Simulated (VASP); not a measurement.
Input of a VASP 6.6.1 run:

INCAR

```
SYSTEM = Zn2SeS
PREC = Accurate ; ENCUT = 520
EDIFF = 1E-7 ; ISMEAR = -1
SIGMA = 0.02 ; LREAL = .False.
LASPH = .True. ; NELM = 100
ALGO = Normal ; ISIF = 2
LWAVE = .False. ; LCHARG = .False.
GGA = PE ; NBANDS = 26
```

The input KPOINTS:

```
regular mesh
0
Gamma
  6 6 6
  0 0 0
```

POSCAR

```
Zn2SeS
1.0
    3.9090792093      0.0000000000      0.0000000000
    0.0000000000      3.9090792093      0.0000000000
    0.0000000000      0.0000000000      5.5226479083
Zn Se S
2 1 1
Direct
    0.5000000000      0.0000000000      0.7629112393
    0.0000000000      0.5000000000      0.2370887607
    0.0000000000      0.0000000000      0.5000000000
    0.5000000000      0.5000000000      0.0000000000
```

Potentials or basis: VASP PAW PBE potentials, release 64 (Zn, Se, S).

Launch:

```console
$ cat potpaw_PBE.64/Zn/POTCAR potpaw_PBE.64/Se/POTCAR potpaw_PBE.64/S/POTCAR > POTCAR
$ mpirun -np 1 vasp_std > vasp.out
```

Q: Predict the pressure.

A: 2.5 GPa.

Q: What does it give for the largest force?

A: 0.028 eV/Å.

Forces in eV/Å, atoms in the order of the input:
```
Zn   0.000  0.000  0.028
Zn   0.000  0.000 -0.028
Se   0.000  0.000  0.000
S    0.000  0.000  0.000
```

Time and hardware: the PBE single point behind this (4 atoms in its input) needed 1.9 min (wall time) on one MPI rank of Intel Xeon Platinum 8375C (Ice Lake). The host was shared, so the time is rough.
